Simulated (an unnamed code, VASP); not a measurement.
## CaF2 (Fluorite) in two plane-wave programs

One calculation is typed for both programs; each brings its own data sets and cutoff. How far apart do they land?

Main program and level: unnamed code; plane waves, with VASP 6.6.1 beside it; single point at PBEsol.

## (1) The starting structure

It takes space group Fm-3m (No. 225, cubic). The conventional cell has a = 5.462 Å, b = 5.462 Å, c = 5.462 Å, α = 90.00°, β = 90.00°, γ = 90.00°. Nearest to Ca lie 8 F at 2.37 Å. Nearest to F lie 4 Ca at 2.37 Å. Farther neighbours and most contacts between anions are not listed.

As a file:

```cif
data_structure
_symmetry_space_group_name_H-M 'P 1'
_symmetry_Int_Tables_number 1
_cell_length_a 3.8622
_cell_length_b 3.8622
_cell_length_c 3.8622
_cell_angle_alpha 60.000
_cell_angle_beta 60.000
_cell_angle_gamma 60.000
_cell_volume 40.74
loop_
_atom_site_label
_atom_site_type_symbol
_atom_site_fract_x
_atom_site_fract_y
_atom_site_fract_z
_atom_site_occupancy
Ca1 Ca 0.00000 0.00000 0.00000 1
F2 F 0.75000 0.75000 0.75000 1
F3 F 0.25000 0.25000 0.25000 1
```

## (2) the unnamed code: single point, PBEsol

The unnamed code runs on its default PAW (the set named soft_2) files.

A single point gives forces, pressure and levels at one fixed geometry, so differences don't come from the geometry; what else differs is listed under the comparison.

input.yaml

```yaml
crystal:
  lattice:
    - [0.0, 2.731, 2.731]
    - [2.731, 0.0, 2.731]
    - [2.731, 2.731, 0.0]
  atoms:
    - { symbol: Ca, position: [0.0, 0.0, 0.0] }
    - { symbol: F, position: [0.75, 0.75, 0.75] }
    - { symbol: F, position: [0.25, 0.25, 0.25] }
hamiltonian:
  xc: pbesol
  pseudopotentials: { kind: paw }
kpoints:
  mp_grid: { grid: [10, 10, 10] }
scf:
  occupations: { method: gaussian, width: 0.05 }
  n_extra_bands: 4
output:
  forces: true
  stress: true
  eigenvalues: true
  write_density: true
  write_potential: true
  elf: true
  volumetric_format: npy
```

The run is started by

```console
> dft run input.yaml --threads 2 --pin off --max-ram 4608MiB --backend cpu --events-out ev --progress --plain --runs-dir out
```

Numbers of over 12 decimals in the logs are rounded to 6 here.

Output:

```text
scf.n_extra_bands = 4 over 12 filled bands (N_el = 24.0): the run solves 16 bands
Engine: dft, x86_64-unknown-linux-gnu
Pseudopotentials: kind: paw
Pseudopotential: Ca, paw, valence charge 10, recommended cutoff 420 eV (normal), Ca.paw
Pseudopotential: F, paw, valence charge 7, recommended cutoff 420 eV (normal), F.paw
Functional definition: PBEsol
  exchange = pbesol_x
  correlation = pbesol_c
Crystal: 3 atoms, lattice volume = 40.738 Å³
Basis set: ecut = 420 eV, 821 PW (Γ), exchange–correlation on 54×54×54 points (8 copies of the dense FFT grid, shifted against one another)
Bands: 16, of which v1, the nominal top of the filled ones, is band 12 counted from 1 (11 counted from 0)
Symmetry: 48 space group operations
Space group: Fm-3m (ITA 225), of the structure as read, at distance tolerance 3.4e-5 Å
k-points: 47 of 1000
Non-local potential: Ca, projectors of the file, l = 0: 3, l = 1: 2, l = 2: 2
Non-local potential: F, projectors of the file, l = 0: 2, l = 1: 2, l = 2: 1
PAW form: soft (Blöchl's): semilocal exchange-correlation on the pseudo side does not see the compensation charge
PAW frozen core: Ca, regenerated for the run's functional, and the local potential with it (the file was generated under x = pbe(κ = 0.804, μ = 0.219515), c = pbe(β = 0.066725))
PAW frozen core: F, regenerated for the run's functional, and the local potential with it (the file was generated under x = pbe(κ = 0.804, μ = 0.219515), c = pbe(β = 0.066725))
PAW one-centre angular grid: Ca, 110 points (default); XC on 64 Gauss nodes
PAW one-centre angular grid: F, 110 points (default); XC on 64 Gauss nodes
Initial density: superposition of atomic densities (neutral atoms: chi_scale 0, normalization atom), corrected by the library's trained network
Initial wavefunctions: pseudopotential atomic-orbital guess
Functional: x = pbesol(κ = 0.804, μ = 0.123457), c = pbesol(β = 0.046)
SCF iter   1: F=—  HF=-3400.897115 eV  |F-HF|=—  |Δ(HF+E_count)|=         —  Δρ=1.36e-2  dr2=4.70e-2  ethr=1.77e-3  ⟨swp⟩=6.6  Hψ=4629  notcnv=0
preconditioner: auto → none  [insulator: Δε(μ)=6.947 eV  Ē_g=18.213 eV  σ=0.050 eV  W_gap=1.00  n_scr=14 (ndim 8)  ℏωp=27.3 eV  f_vac=0.118  D(μ)=0.00/eV (n_scr^D=0)  ε∞_Penn≈3.2]
SCF iter   2: F=—  HF=-3400.884343 eV  |F-HF|=—  |Δ(HF+E_count)|=   1.28e-2  Δρ=5.96e-3  dr2=7.91e-3  ethr=1.96e-4  ⟨swp⟩=2.0  Hψ=1829  notcnv=0
SCF iter   3: F=—  HF=-3400.881943 eV  |F-HF|=—  |Δ(HF+E_count)|=   2.40e-3  Δρ=7.64e-4  dr2=1.65e-4  ethr=3.29e-5  ⟨swp⟩=2.1  Hψ=1278  notcnv=0
SCF iter   4: F=—  HF=-3400.881964 eV  |F-HF|=—  |Δ(HF+E_count)|=   2.17e-5  Δρ=2.63e-4  dr2=8.11e-6  ethr=6.86e-7  ⟨swp⟩=2.8  Hψ=1307  notcnv=0
SCF iter   5: F=—  HF=-3400.881825 eV  |F-HF|=—  |Δ(HF+E_count)|=   1.39e-4  Δρ=4.29e-5  dr2=5.55e-7  ethr=3.38e-8  ⟨swp⟩=2.0  Hψ=1175  notcnv=0
SCF iter   6: F=-3400.881825 eV  HF=-3400.881825 eV  |F-HF|=1.81e-9  |Δ(HF+E_count)|=   3.51e-8  Δρ=5.70e-6  dr2=8.06e-9  ethr=4.17e-10  ⟨swp⟩=8.9  Hψ=5495  notcnv=0
SCF 1 converged in 6 iterations: F = -3400.881825 eV  dr2 = 8.06e-9
  greatest PAW one-centre occupation: 0.996 electrons in one spin orbital (limit 2), on the Ca atom at site 0 (counted from 0), in its partial waves of l = 0
SCF converged after 6 iterations
Free energy (F): -3400.881825 eV
Harris-Foulkes:  -3400.881825 eV  (|F-HF|=1.81e-9)
Internal energy: -3400.881825 eV  (E = F + TS)
E sigma→0 (E₀):  -3400.881825 eV
Fermi energy:    6.769261 eV
--- Per-component energies (eV) ---
  E_band       = -187.795472
  E_kinetic    = 691.827205
  E_local      = -1785.434108  (includes V_loc(G=0)·N_el)
  E_nonlocal   = 211.830983
  E_hartree    = 632.795990
  E_xc         = -294.562777
  E_vxc        = -375.096013  (∫ρ·V_xc dr)
  E_paw        = -1224.156477  (= ΣΔE_a)
  E_vpaw       = -196.522021  (= ΣTr[D̂ρ^β])
  E_aug_tail   = 0.004041  (compensation charges beyond the density's cutoff)
  E_ewald      = -1633.390363
  E_core_change = 0.203680  (= ΣΔE_core)
  E_smearing   = -0.000000  (= −TS)
  E_closure    = -0.000000  (closes the sum)
  Σ components = -3400.881825   (vs F -3400.881825, Δ=0.00e0)
--- Forces (eV/Å), atoms counted from 1 ---
  atom   1  Ca    -0.00000000    -0.00000000    -0.00000000
  atom   2  F     -0.00000000     0.00000000     0.00000000
  atom   3  F      0.00000000    -0.00000000    -0.00000000
  max |Σ_I F_I| component: 2.31e-18 eV/Å
--- Stress (GPa, compression-positive) ---
       -1.876549      -0.000000       0.000000
       -0.000000      -1.876549       0.000000
       -0.000000      -0.000000      -1.876549
  P = ⅓ Tr σ = -1.8765 GPa (-18.765 kbar)
--- Band table (eV; the first three rows and the last of 47) ---
  k-point 0: bands = [... 8 lower, 1.0729, 2.9547, 2.9547, 2.9547, 10.3265, 12.3413, 12.3413, 14.4380]
  k-point 1: bands = [... 8 lower, 1.1580, 2.8310, 2.9069, 2.9069, 10.5912, 12.3632, 12.3632, 14.3362]
  k-point 2: bands = [... 8 lower, 1.3761, 2.5417, 2.7796, 2.7796, 11.2544, 12.4202, 12.4202, 14.1234]
  k-point 46: bands = [... 8 lower, 1.9605, 2.3607, 2.9181, 3.1325, 11.5330, 12.9538, 12.9818, 13.3051]
```

Wall time 2.2 s (2 threads of AMD EPYC 7B13 (Zen 3), shared host); peak memory 0.36 GiB; 3 s of CPU time.

Reading the cycles: dr2 is the Hartree energy of the density residual (eV), the measure of convergence; HF is the Harris–Foulkes estimate of the energy, which meets the free energy F at convergence.

The run ends at a pressure of -1.88 GPa.

## (3) VASP: single point, PBEsol

The same cell, functional, mesh and smearing now go to VASP, with its own data sets and cutoff.

Lines of VASP's logs that name or quote its potential files are left out.

INCAR

```
SYSTEM = CaF2
PREC = Accurate
ENCUT = 520
EDIFF = 1E-05
NELM = 100
ISMEAR = 0
SIGMA = 0.05
LREAL = .FALSE.
ALGO = Normal
GGA = PS
NBANDS = 18
LORBIT = 11
LWAVE = .FALSE.
LCHARG = .FALSE.
KPAR = 4
```

POSCAR

```
CaF2
1.0
    0.0000000000      2.7310000000      2.7310000000
    2.7310000000      0.0000000000      2.7310000000
    2.7310000000      2.7310000000      0.0000000000
Ca F
1 2
Direct
    0.0000000000      0.0000000000      0.0000000000
    0.7500000000      0.7500000000      0.7500000000
    0.2500000000      0.2500000000      0.2500000000
```

KPOINTS

```
Automatic mesh
0
Gamma
10 10 10
0 0 0
```

PAW data sets: Ca_sv and F (PBE family, release 64).

The run is started by

```console
> mpirun -np 4 vasp_std
```

Output:

```text
[banner, memory and clock lines left out]
running    4 mpi-ranks, on    1 nodes
 distrk:  each k-point on    1 cores,    4 groups
 distr:  one band on    1 cores,    1 groups

 POSCAR found type information on POSCAR CaF
 POSCAR found :  2 types and       3 ions
|                                                                             |
|               ----> ADVICE to this user running VASP <----                  |
|                                                                             |
|     You enforced a specific xc type in the INCAR file but a different       |
|     [... a line on the potential file left out ...]
|     I HOPE YOU KNOW WHAT YOU ARE DOING!                                     |
|                                                                             |

 LDA part: xc-table for (Slater+PW92), standard interpolation
 POSCAR, INCAR and KPOINTS ok, starting setup
 FFT: planning ... GRIDC
 FFT: planning ... GRID_SOFT
 FFT: planning ... GRID
 WAVECAR not read
 entering main loop
       N       E                     dE             d eps       ncg     rms          rms(c)
DAV:   1     0.216027329940E+03    0.21603E+03   -0.13827E+04  1692   0.136E+03
DAV:   2    -0.838338855726E+01   -0.22441E+03   -0.21960E+03  2090   0.362E+02
DAV:   3    -0.186230608298E+02   -0.10240E+02   -0.10210E+02  1886   0.827E+01
DAV:   4    -0.189810989616E+02   -0.35804E+00   -0.35767E+00  2776   0.120E+01
DAV:   5    -0.189838411989E+02   -0.27422E-02   -0.27421E-02  1938   0.119E+00    0.739E+00
DAV:   6    -0.178959504255E+02    0.10879E+01   -0.48827E+00  1788   0.154E+01    0.306E+00
DAV:   7    -0.178846431172E+02    0.11307E-01   -0.13510E-01  2034   0.346E+00    0.166E+00
DAV:   8    -0.178941366846E+02   -0.94936E-02   -0.32504E-02  2076   0.203E+00    0.178E-01
DAV:   9    -0.178973412402E+02   -0.32046E-02   -0.76585E-03  2174   0.606E-01    0.140E-01
DAV:  10    -0.178980226758E+02   -0.68144E-03   -0.15239E-03  1836   0.327E-01    0.161E-02
DAV:  11    -0.178980313788E+02   -0.87030E-05   -0.42439E-05  2200   0.563E-02
   1 F= -.17898031E+02 E0= -.17898031E+02  d E =-.186798E-22
```

Parts of OUTCAR (step 3):

```text
ion  position               nearest neighbor table
   1  0.000  0.000  0.000-   2 2.37   2 2.37   2 2.37   2 2.37   3 2.37   3 2.37   3 2.37   3 2.37

  LATTYP: Found a face centered cubic cell.
 ALAT       =     5.4620000000

 Subroutine GETGRP returns: Found 48 space group operations
 (whereof 48 operations were pure point group operations)

The static configuration has the point symmetry O_h .

 Found     47 irreducible k-points:

   k-points           NKPTS =     47   k-points in BZ     NKDIM =     47   number of bands    NBANDS=     18

   dimension x,y,z NGX =    30 NGY =   30 NGZ =   30
   dimension x,y,z NGXF=    60 NGYF=   60 NGZF=   60

   ENCUT  =  520.0 eV  38.22 Ry    6.18 a.u.   7.18  7.18  7.18*2*pi/ulx,y,z

   NELECT =      24.0000    total number of electrons

 k-points in reciprocal lattice and weights: Automatic mesh
   0.00000000  0.00000000  0.00000000       0.001
   0.10000000  0.00000000  0.00000000       0.008
   0.20000000  0.00000000  0.00000000       0.008
   0.30000000  0.00000000  0.00000000       0.008
   0.40000000  0.00000000  0.00000000       0.008
   0.50000000  0.00000000  0.00000000       0.004
   0.10000000  0.10000000  0.00000000       0.006
   0.20000000  0.10000000  0.00000000       0.024
   0.30000000  0.10000000  0.00000000       0.024
[...]
-0.30000000  0.40000000  0.20000000       0.024
  -0.30000000  0.50000000  0.20000000       0.012

 average (electrostatic) potential at core
       1 -45.6584       2 -76.7722       3 -76.7722

 E-fermi :  -0.7546

 k-point     1 :       0.0000    0.0000    0.0000
  band No.  band energies     occupation
    ...
      8      -3.2276      2.00000
      9      -3.2276      2.00000
     10      -1.3409      2.00000
     11      -1.3409      2.00000
     12      -1.3409      2.00000
     13       6.0066      0.00000
     14       8.0366      0.00000
     15       8.0366      0.00000
     16      10.1403      0.00000
     17      10.1403      0.00000
    ...

 k-point     2 :       0.1000    0.0000    0.0000
  band No.  band energies     occupation
    ...
      8      -3.1813      2.00000
      9      -3.1425      2.00000
     10      -1.4643      2.00000
     11      -1.3882      2.00000
     12      -1.3882      2.00000
     13       6.2715      0.00000
     14       8.0587      0.00000
     15       8.0587      0.00000
     16      10.0378      0.00000
     17      10.1137      0.00000
    ...

 k-point     3 :       0.2000    0.0000    0.0000
  band No.  band energies     occupation
    ...
      8      -3.0537      2.00000
      9      -2.9226      2.00000
     10      -1.7552      2.00000
     11      -1.5158      2.00000
     12      -1.5158      2.00000
     13       6.9361      0.00000
     14       8.1162      0.00000
     15       8.1162      0.00000
     16       9.8238      0.00000
     17      10.0441      0.00000
    ...

  Total       -0.4103955     -0.4103955     -0.4103955     -0.0000000     -0.0000000     -0.0000000
  in kB      -16.1405395    -16.1405395    -16.1405395     -0.0000000     -0.0000000     -0.0000000
  external PRESSURE =     -16.1405395 kB  Pullay stress =       0.0000000 kB

  energy-cutoff  :      520.00
  volume of cell :       40.74
      direct lattice vectors                 reciprocal lattice vectors
     0.000000000  2.731000000  2.731000000    -0.183083120  0.183083120  0.183083120
     2.731000000  0.000000000  2.731000000     0.183083120 -0.183083120  0.183083120
     2.731000000  2.731000000  0.000000000     0.183083120  0.183083120 -0.183083120

 POSITION                                       TOTAL-FORCE (eV/Angst)
 -----------------------------------------------------------------------------------
      0.00000      0.00000      0.00000         0.000000      0.000000     -0.000000
      4.09650      4.09650      4.09650         0.000000      0.000000      0.000000
      1.36550      1.36550      1.36550        -0.000000     -0.000000     -0.000000
 -----------------------------------------------------------------------------------
    total drift:                                0.000000     -0.000000      0.000000

  FREE ENERGIE OF THE ION-ELECTRON SYSTEM (eV)
  ---------------------------------------------------
  free  energy   TOTEN  =       -17.8980313788 eV

  energy  without entropy=      -17.8980313788  energy(sigma->0) =      -17.89803138

 total charge
# of ion       s       p       d       tot
------------------------------------------
    1        2.021   5.867   0.220   8.108
    2        1.731   4.374   0.000   6.105
    3        1.731   4.374   0.000   6.105
--------------------------------------------------
tot          5.483  14.615   0.220  20.318

[... 3 further parts left out ...]
```

The run ends at a pressure of -1.61 GPa.

## (4) Side by side

Known differences besides the potentials themselves: the cutoff is 420 eV in the unnamed code and 520 eV in VASP; the unnamed code makes its cores anew for this functional, VASP keeps those of its PBE data sets; VASP leaves aspherical gradient terms in its spheres out (LASPH is not set), the unnamed code keeps them. Total energies have different zeros and are not compared.

Compared:

```
                                        quantity  unnamed  VASP  difference
                                  pressure (GPa)   -1.88  -1.61       -0.26
pressure without the unnamed code's Pulay correction (GPa)   -2.50  -1.61       -0.89
                          gap on the k mesh (eV)   7.115  7.089      +0.026
```

A gap on the mesh is an upper bound, since the band edges may lie between its points. The unnamed code's pressure holds a Pulay correction of 0.63 GPa; VASP's holds none.

## (5) What came out

- difference in gap on the k mesh (single point, PBEsol): 0.026 eV

In words: The difference in gap on the k mesh is 0.026 eV (single point, PBEsol), within the 0.08 eV picked in this series as the mark of a large difference. How closely two codes agree says nothing of how well the functional describes the real material.

[Lines on the potential files, build, host, timing and source positions are cut from VASP's logs without a mark.]

[Logs are printed without paths, hosts, clocks, repeated set-up lines and the standing remarks that a program may print on its own settings, such as how far it seeks lower states.]

[Hosts, paths, dates, database ids (printed as entryN), source tags and the programs' standing remarks are cut or masked in the printed files.]
